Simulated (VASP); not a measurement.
# AlIr (P4mm) in VASP: further runs

Runs on AlIr. Level: PBEsol. Tasks: single point.

Program: VASP 6.6.1. These are calculated values, not measurements. Logs are shortened: lines on timing, memory, paths and dates and some standing lists are left out, and cuts for length are marked.

## (1) The cell of the first run

It takes space group P4mm (No. 99, tetragonal). The conventional cell has a = 2.995 Å, b = 2.995 Å, c = 2.995 Å, α = 90.00°, β = 90.00°, γ = 90.00°. Al (site symmetry 4mm) has 8 Ir at 2.55 to 2.64 Å and 6 Al at 2.99 Å within 3.4 Å. Within 3.4 Å of Ir (site symmetry 4mm) lie 8 Al at 2.55 to 2.64 Å and 6 Ir at 2.99 Å.

## (2) Single point, PBEsol (all Ir atoms moved +0.075 Å, as atom 2 along Cartesian [0 0 1])

INCAR

```
PREC = Accurate
ENCUT = 520
EDIFF = 1E-6
ISMEAR = 0
SIGMA = 0.15
LREAL = False
LASPH = True
NELM = 100
ALGO = Normal
ISIF = 2
LWAVE = False
LCHARG = True
GGA = PS
LELF = True
LVHAR = True
NBANDS = 13
```

KPOINTS

```
Automatic mesh
0
Gamma
  16 16 16
```

POSCAR

```
AlIr
1.0
    2.9945548500      0.0000000000      0.0000000000
    0.0000000000      2.9945548500      0.0000000000
    0.0000000000      0.0000000000      2.9945548500
Al Ir
1 1
Direct
    0.0000000000      0.0000000000      0.0000000000
    0.5000000000      0.5000000000      0.5250454588
```

Potentials or basis: VASP PAW PBE potentials, release 64 (Al, Ir).

Launch:

```bash
cat potpaw_PBE.64/Al/POTCAR potpaw_PBE.64/Ir/POTCAR > POTCAR
mpirun -np 1 vasp_std > vasp.out
```

OUTCAR:

```text
PREC = Accurate
   ENCUT = 520
   EDIFF = 1E-6
   ISMEAR = 0
   LREAL = False
   LASPH = True
   NELM = 100
   ISIF = 2
   GGA = PS

 ion  position               nearest neighbor table
   1  0.000  0.000  0.000-   2 2.55   2 2.55   2 2.55   2 2.55   2 2.64   2 2.64   2 2.64   2 2.64

   2  0.500  0.500  0.525-   1 2.55   1 2.55   1 2.55   1 2.55   1 2.64   1 2.64   1 2.64   1 2.64

  LATTYP: Found a simple cubic cell.
 ALAT       =     2.9945548500

  Lattice vectors:

 A1 = (   2.9945548500,   0.0000000000,   0.0000000000)
 A2 = (   0.0000000000,   2.9945548500,   0.0000000000)
 A3 = (   0.0000000000,   0.0000000000,   2.9945548500)

Analysis of symmetry for initial positions (statically):
=====================================================================
 Subroutine PRICEL returns:
 Original cell was already a primitive cell.

 Routine SETGRP: Setting up the symmetry group for a
 simple cubic supercell.

 Subroutine GETGRP returns: Found  8 space group operations
 (whereof  8 operations were pure point group operations)
 out of a pool of 48 trial point group operations.

The static configuration has the point symmetry C_4v.

Analysis of symmetry for dynamics (positions and initial velocities):
=====================================================================
 Subroutine PRICEL returns:
 Original cell was already a primitive cell.

 Routine SETGRP: Setting up the symmetry group for a
 simple cubic supercell.

 Subroutine GETGRP returns: Found  8 space group operations
 (whereof  8 operations were pure point group operations)
 out of a pool of 48 trial point group operations.

The dynamic configuration has the point symmetry C_4v.

 Subroutine INISYM returns: Found  8 space group operations
 (whereof  8 operations are pure point group operations),
 and found     1 'primitive' translations

----------------------------------------------------------------------------------------

                                     Primitive cell

  volume of cell :      26.8532

  direct lattice vectors                    reciprocal lattice vectors
     2.994554850  0.000000000  0.000000000     0.333939450  0.000000000  0.000000000
     0.000000000  2.994554850  0.000000000     0.000000000  0.333939450  0.000000000
     0.000000000  0.000000000  2.994554850     0.000000000  0.000000000  0.333939450

  length of vectors
     2.994554850  2.994554850  2.994554850     0.333939450  0.333939450  0.333939450

  position of ions in fractional coordinates (direct lattice)
     0.000000000  0.000000000  0.000000000
     0.500000000  0.500000000  0.525045459

  ion indices of the primitive-cell ions
   primitive index   ion index
                 1           1
                 2           2

----------------------------------------------------------------------------------------

 KPOINTS: Automatic mesh

Automatic generation of k-mesh.
 Grid dimensions read from file:
 generate k-points for:   16   16   16

 Generating k-lattice:

  Cartesian coordinates                     Fractional coordinates (reciprocal lattice)
     0.020871216  0.000000000  0.000000000     0.062500000  0.000000000  0.000000000
     0.000000000  0.020871216  0.000000000     0.000000000  0.062500000  0.000000000
     0.000000000  0.000000000  0.020871216     0.000000000  0.000000000  0.062500000

  Length of vectors
     0.020871216  0.020871216  0.020871216

  Shift w.r.t. Gamma in fractional coordinates (k-lattice)
     0.000000000  0.000000000  0.000000000

 Subroutine IBZKPT returns following result:
 ===========================================

 Found    405 irreducible k-points:

 Following reciprocal coordinates:
            Coordinates               Weight
  0.000000  0.000000  0.000000      1.000000
  0.062500  0.000000  0.000000      4.000000
  0.000000  0.000000  0.062500      2.000000
  0.125000  0.000000  0.000000      4.000000
  0.000000  0.000000  0.125000      2.000000
  0.187500  0.000000  0.000000      4.000000
[... 16 lines left out ...]
  0.187500  0.062500  0.000000      8.000000
  0.000000  0.187500  0.062500      8.000000
 [... further k-points ...]
   k-points           NKPTS =    405   k-points in BZ     NKDIM =    405   number of bands    NBANDS=     13
   number of dos      NEDOS =    301   number of ions     NIONS =      2
   total plane-waves  NPLWV =  13824
   dimension x,y,z NGX =    24 NGY =   24 NGZ =   24
   dimension x,y,z NGXF=    48 NGYF=   48 NGZF=   48
   ions per type =               1   1
   NGX,Y,Z   is equivalent  to a cutoff of  13.32, 13.32, 13.32 a.u.
   NGXF,Y,Z  is equivalent  to a cutoff of  26.65, 26.65, 26.65 a.u.
 SYSTEM =  unknown system
   PREC   = accura    normal or accurate (medium, high low for compatibility)
   ISTART =      0    job   : 0-new  1-cont  2-samecut
   ICHARG =      2    charge: 1-file 2-atom 10-const
   ISPIN  =      1    spin polarized calculation?
   LNONCOLLINEAR =      F non collinear calculations
   LSORBIT =      F    spin-orbit coupling
   LASPH  =      T    aspherical Exc in radial PAW
   ENCUT  =  520.0 eV  38.22 Ry    6.18 a.u.   5.57  5.57  5.57*2*pi/ulx,y,z
   NELM   =    100;   NELMIN=  2; NELMDL= -5     # of ELM steps
   EDIFF  = 0.1E-05   stopping-criterion for ELM
   LREAL  =      F    real-space projection
   EDIFFG = 0.1E-04   stopping-criterion for IOM
   NSW    =      0    number of steps for IOM
   IBRION =     -1    ionic relax: 0-MD 1-quasi-New 2-CG
   NFREE  =      0    steps in history (QN), initial steepest desc. (CG)
   ISIF   =      2    stress and relaxation
   ISYM   =      2    0-nonsym 1-usesym 2-fastsym
   POTIM  = 0.5000    time-step for ionic-motion
   TEBEG  =    0.0;   TEEND  =   0.0 temperature during run
   PSTRESS=    0.0 pullay stress
   NELECT =      12.0000    total number of electrons
   NUPDOWN=      -1.0000    fix difference up-down
   EMIN   =  10.00;   EMAX   =-10.00  energy-range for DOS
   EFERMI =   0.00;   METHOD = LEGACY
   ISMEAR =     0;   SIGMA  =   0.15  broadening in eV -4-tet -1-fermi 0-gaus
   EFERMI_NEDOS =   21; number of points for ismear=-14 and -15
   IALGO  =     38    algorithm
   IMIX   =      4    mixing-type and parameters
     AMIX     =   0.40;   BMIX     =  1.00
     AMIX_MAG =   1.60;   BMIX_MAG =  1.00
  volume/ion in A,a.u.               =      13.43        90.61
  Fermi-wavevector in a.u.,A,eV,Ry     =   1.251612  2.365203 21.313962  1.566532
  Thomas-Fermi vector in A             =   2.385551
   LORBIT       =      0    0 simple, 1 ext, 2 COOP (PROOUT), +10 PAW based schemes
   GGA     = PS    functional components
   LHFCALC =     F    Hartree Fock is set to
   AEXX    =    0.0000 exact exchange contribution
   IVDW    =     0    specifies the selected vdW correction
   LEPSILON=     F    determine dielectric tensor
   LRPA    =     F    only Hartree local field effects (RPA)
 non-spin polarized calculation
 Gauss-broadening in eV      SIGMA  =   0.15
  energy-cutoff  :      520.00
  volume of cell :       26.85
 maximum number of plane-waves:       739
 NGX is ok and might be reduce to    24
   NGX = 11   NGY = 11   NGZ = 11

 number of electron      12.0000000 magnetization

 Free energy of the ion-electron system (eV)
  ---------------------------------------------------
  ext. energy  EPLUGINS =         0.00000000
  ---------------------------------------------------
  free energy    TOTEN  =       -15.77947838 eV

  energy without entropy =      -15.77459867  energy(sigma->0) =      -15.77703852

 E-fermi :  10.7512     XC(G=0): -12.7277

 val. band max:       10.7342210578   @ k =   0.0625   0.4375   0.4375
 cond. band min:      10.7526579761   @ k =   0.0000   0.5000   0.3750
 fundamental gap:      0.0184369182
 Fermi energy:        10.7511805889

 k-point     1 :       0.0000    0.0000    0.0000
  band No.  band energies     occupation
      1      -1.5496      2.00000
      2       4.8756      2.00000
      3       4.8822      2.00000
      4       8.9420      2.00000
      5       8.9520      2.00000
      6       8.9520      2.00000
      7      15.0193      0.00000
      8      15.0193      0.00000
      9      15.0237      0.00000
     10      20.6298      0.00000
     11      20.6411      0.00000
     12      22.2401      0.00000
     13      29.0124      0.00000

 k-point     2 :       0.0625    0.0000    0.0000
  band No.  band energies     occupation
      1      -1.4705      2.00000
      2       4.9050      2.00000
      3       4.9116      2.00000
      4       8.8356      2.00000
      5       8.8473      2.00000
      6       8.9634      2.00000
      7      14.5974      0.00000
      8      15.1823      0.00000
      9      15.2024      0.00000
     10      20.4265      0.00000
     11      20.8826      0.00000
     12      22.5639      0.00000
     13      28.8073      0.00000

 k-point     3 :       0.0000    0.0000    0.0625
  band No.  band energies     occupation
      1      -1.4707      2.00000
      2       4.9017      2.00000
      3       4.9148      2.00000
      4       8.8472      2.00000
      5       8.8472      2.00000
      6       8.9523      2.00000
      7      14.6151      0.00000
      8      15.1818      0.00000
      9      15.1818      0.00000
     10      20.4360      0.00000
     11      20.8864      0.00000
     12      22.5547      0.00000
     13      28.7844      0.00000
[... 305 lines left out ...]
 k-point    23 :       0.1875    0.0625    0.0000
  band No.  band energies     occupation
      1      -0.7790      2.00000
      2       5.1024      2.00000
      3       5.1350      2.00000
      4       8.0653      2.00000
      5       8.2183      2.00000
      6       8.9441      2.00000
      7      12.8132      0.00000
      8      15.7917      0.00000
      9      16.4717      0.00000
     10      19.3400      0.00000
     11      21.7328      0.00000
     12      25.2547      0.00000
     13      26.7639      0.00000

 k-point    24 :       0.0000    0.1875    0.0625
  band No.  band energies     occupation
      1      -0.7791      2.00000
      2       5.0968      2.00000
      3       5.1405      2.00000
      4       8.0796      2.00000
      5       8.2041      2.00000
      6       8.9442      2.00000
      7      12.8113      0.00000
      8      15.8191      0.00000
      9      16.4404      0.00000
     10      19.3493      0.00000
     11      21.7272      0.00000
     12      25.2530      0.00000
     13      26.7846      0.00000

 [... further k-points ...]
[... 5 lines left out ...]
  --------------------------------------------------------------------------------------
  -------------------------------------------------------------------------------------
  Total       -0.0520600     -0.0520600     -0.1069506      0.0000000      0.0000000     -0.0000000
  in kB       -3.1061179     -3.1061179     -6.3811204      0.0000000      0.0000000     -0.0000000
  external PRESSURE =      -4.1977854 kB  Pullay stress =       0.0000000 kB

 VOLUME and BASIS-vectors are now :
 -----------------------------------------------------------------------------
  energy-cutoff  :      520.00
  volume of cell :       26.85
      direct lattice vectors                 reciprocal lattice vectors
     2.994554850  0.000000000  0.000000000     0.333939450  0.000000000  0.000000000
     0.000000000  2.994554850  0.000000000     0.000000000  0.333939450  0.000000000
     0.000000000  0.000000000  2.994554850     0.000000000  0.000000000  0.333939450

 POSITION                                       TOTAL-FORCE (eV/Angst)
 -----------------------------------------------------------------------------------
      0.00000      0.00000      0.00000        -0.000000      0.000000      0.554560
      1.49728      1.49728      1.57228         0.000000      0.000000     -0.554560
 -----------------------------------------------------------------------------------
    total drift:                                0.000000     -0.000000     -0.000591

  FREE ENERGIE OF THE ION-ELECTRON SYSTEM (eV)
  ---------------------------------------------------
  free  energy   TOTEN  =       -15.7794783819 eV

  energy  without entropy=      -15.7745986658  energy(sigma->0) =      -15.77703852
```

Run time: 66 s. Hardware: 1 thread of Intel Xeon Platinum 8488C (Sapphire Rapids), shared host; peak memory 0.26 GiB.

What came out:

```
Free energy            : -15.7795 eV
Pressure               : -0.4 GPa
Largest force          : 0.555 eV/Å
Band gap on the k mesh : zero (band 6 reaches 12.08 eV, above the bottom of band 7 at 10.48 eV)
```

Forces on the atoms (eV/Å):
```
Al   0.000  0.000  0.555
Ir   0.000  0.000 -0.555
```

Stress tensor (GPa, compression positive):
```
-0.31  0.00  0.00
 0.00 -0.31  0.00
 0.00  0.00 -0.64
```

Caveat: the cell differs from its parent crystal (all Ir atoms moved +0.075 Å, as atom 2 along Cartesian [0 0 1]); the PAW data sets were made with another functional, which shifts forces and pressure a little; spin-orbit coupling is left out, which moves the levels of the heavy elements.

## (3) Single point, PBEsol (all Ir atoms moved +0.113 Å, as atom 2 along Cartesian [0 0 1])

INCAR

```
PREC     = Accurate       # precision mode
ENCUT    = 520            # plane-wave cutoff, eV
EDIFF    = 1E-7           # SCF threshold, eV
ISMEAR   = 0              # smearing method
SIGMA    = 0.15           # smearing width, eV
LREAL    = F              # projectors in reciprocal space
LASPH    = T              # aspherical terms in the spheres
NELM     = 60             # most SCF steps
ALGO     = Normal         # electronic algorithm
ISIF     = 2              # what is computed and relaxed
LWAVE    = F              # write WAVECAR
LCHARG   = F              # write CHGCAR
GGA      = PS             # functional
NBANDS   = 13             # bands
```

KPOINTS is that of step 2.

Changes to POSCAR since step 2:

```diff
@@ -9,2 +9,2 @@
     0.0000000000      0.0000000000      0.0000000000
-    0.5000000000      0.5000000000      0.5250454588
+    0.5000000000      0.5000000000      0.5375681881
```

Potentials or basis: VASP PAW PBE potentials, release 64 (Al, Ir).

Launch:

```bash
cat potpaw_PBE.64/Al/POTCAR potpaw_PBE.64/Ir/POTCAR > POTCAR
mpirun -np 1 vasp_std > vasp.out
```

Wall time 53 s (1 thread of Intel Xeon Platinum 8488C (Sapphire Rapids), shared host); peak memory 0.26 GiB.

It converged, with:

| Item | Value |
| --- | --- |
| Free energy | -15.7535 eV |
| Pressure | 0.2 GPa |
| Largest force | 0.833 eV/Å |
| Band gap on the k mesh | zero (band 6 reaches 12.07 eV, above the bottom of band 7 at 10.47 eV) |

Forces in eV/Å, atoms in the order of the input:
```
Al   0.000  0.000  0.833
Ir   0.000  0.000 -0.833
```

Stress tensor (GPa, compression positive):
```
 0.43  0.00  0.00
 0.00  0.43  0.00
 0.00  0.00 -0.32
```

Levels at points of the mesh, in eV from the Fermi level:
| k point | band 2 | band 3 | band 4 | band 5 | band 6 | band 7 | band 8 | band 9 | band 10 | band 11 |
| --- | --- | --- | --- | --- | --- | --- | --- | --- | --- | --- |
| (0.00, 0.00, 0.00) | -5.89 | -5.87 | -1.82 | -1.80 | -1.80 | 4.28 | 4.28 | 4.29 | 9.89 | 9.91 |
| (0.50, 0.00, 0.00) | -7.31 | -5.09 | -3.76 | -3.72 | -1.52 | 0.22 | 5.95 | 9.17 | 9.20 | 10.94 |
| (0.00, 0.00, 0.50) | -7.27 | -5.11 | -3.72 | -3.72 | -1.54 | 0.25 | 5.99 | 9.10 | 9.10 | 11.57 |
| (0.50, 0.50, 0.00) | -5.74 | -3.49 | -3.49 | -3.03 | -3.03 | -0.27 | 2.18 | 5.06 | 9.25 | 12.59 |
| (0.00, 0.50, 0.50) | -5.80 | -3.31 | -3.28 | -3.27 | -3.22 | -0.27 | 2.21 | 5.11 | 9.12 | 12.65 |
| (0.50, 0.50, 0.50) | -6.76 | -6.76 | -0.17 | -0.16 | 1.05 | 1.96 | 1.96 | 2.01 | 6.45 | 7.66 |

Caveat: the cell differs from its parent crystal (all Ir atoms moved +0.113 Å, as atom 2 along Cartesian [0 0 1]); the PAW data sets were made with another functional, which shifts forces and pressure a little; spin-orbit coupling is left out, which moves the levels of the heavy elements.

## (4) Single point, PBEsol (all Ir atoms moved +0.037 Å, as atom 2 along Cartesian [0 0 1])

INCAR

```
PREC = Accurate
ENCUT = 520
EDIFF = 1E-7
ISMEAR = 0
SIGMA = 0.15
LREAL = F
LASPH = T
NELM = 60
ALGO = Normal
ISIF = 2
LWAVE = F
LCHARG = T
GGA = PS
LELF = T
LVHAR = T
NBANDS = 13
```

KPOINTS

```
regular mesh
0
Gamma
  16 16 16
```

Changes to POSCAR since step 3:

```diff
@@ -9,2 +9,2 @@
     0.0000000000      0.0000000000      0.0000000000
-    0.5000000000      0.5000000000      0.5375681881
+    0.5000000000      0.5000000000      0.5125227294
```

Launch:

```bash
cat potpaw_PBE.64/Al/POTCAR potpaw_PBE.64/Ir/POTCAR > POTCAR
mpirun -np 1 vasp_std > vasp.out
```

It took 53 s on 1 thread of Intel Xeon Platinum 8488C (Sapphire Rapids), shared host; peak memory 0.27 GiB.

It converged, with:

```yaml
Free_energy: -15.7951 eV
Pressure: -0.8 GPa
Largest_force: 0.277 eV/Å
Band_gap_on_the_k_mesh: zero (band 6 reaches 12.08 eV, above the bottom of band 7 at 10.49 eV)
```

Forces on the atoms (eV/Å):
```
Al   0.000  0.000  0.277
Ir   0.000  0.000 -0.277
```

Stress tensor (GPa, compression positive):
```
-0.80  0.00  0.00
 0.00 -0.80  0.00
 0.00  0.00 -0.89
```

Levels at points of the mesh, in eV from the Fermi level:
```tsv
k point	band 3	band 4	band 5	band 6	band 7	band 8	band 9	band 10
(0.00, 0.00, 0.00)	-5.87	-1.80	-1.80	-1.80	4.26	4.26	4.26	9.87
(0.50, 0.00, 0.00)	-5.08	-3.74	-3.73	-1.52	0.23	5.95	9.13	9.14
(0.00, 0.00, 0.50)	-5.09	-3.73	-3.73	-1.52	0.23	5.95	9.13	9.13
(0.50, 0.50, 0.00)	-3.35	-3.35	-3.20	-3.20	-0.27	2.20	5.13	9.10
(0.00, 0.50, 0.50)	-3.29	-3.28	-3.27	-3.26	-0.27	2.20	5.13	9.08
(0.50, 0.50, 0.50)	-6.78	-0.16	-0.16	1.06	1.98	1.98	1.98	6.46
```

Caveat: the cell differs from its parent crystal (all Ir atoms moved +0.037 Å, as atom 2 along Cartesian [0 0 1]); the PAW data sets were made with another functional, which shifts forces and pressure a little; spin-orbit coupling is left out, which moves the levels of the heavy elements.
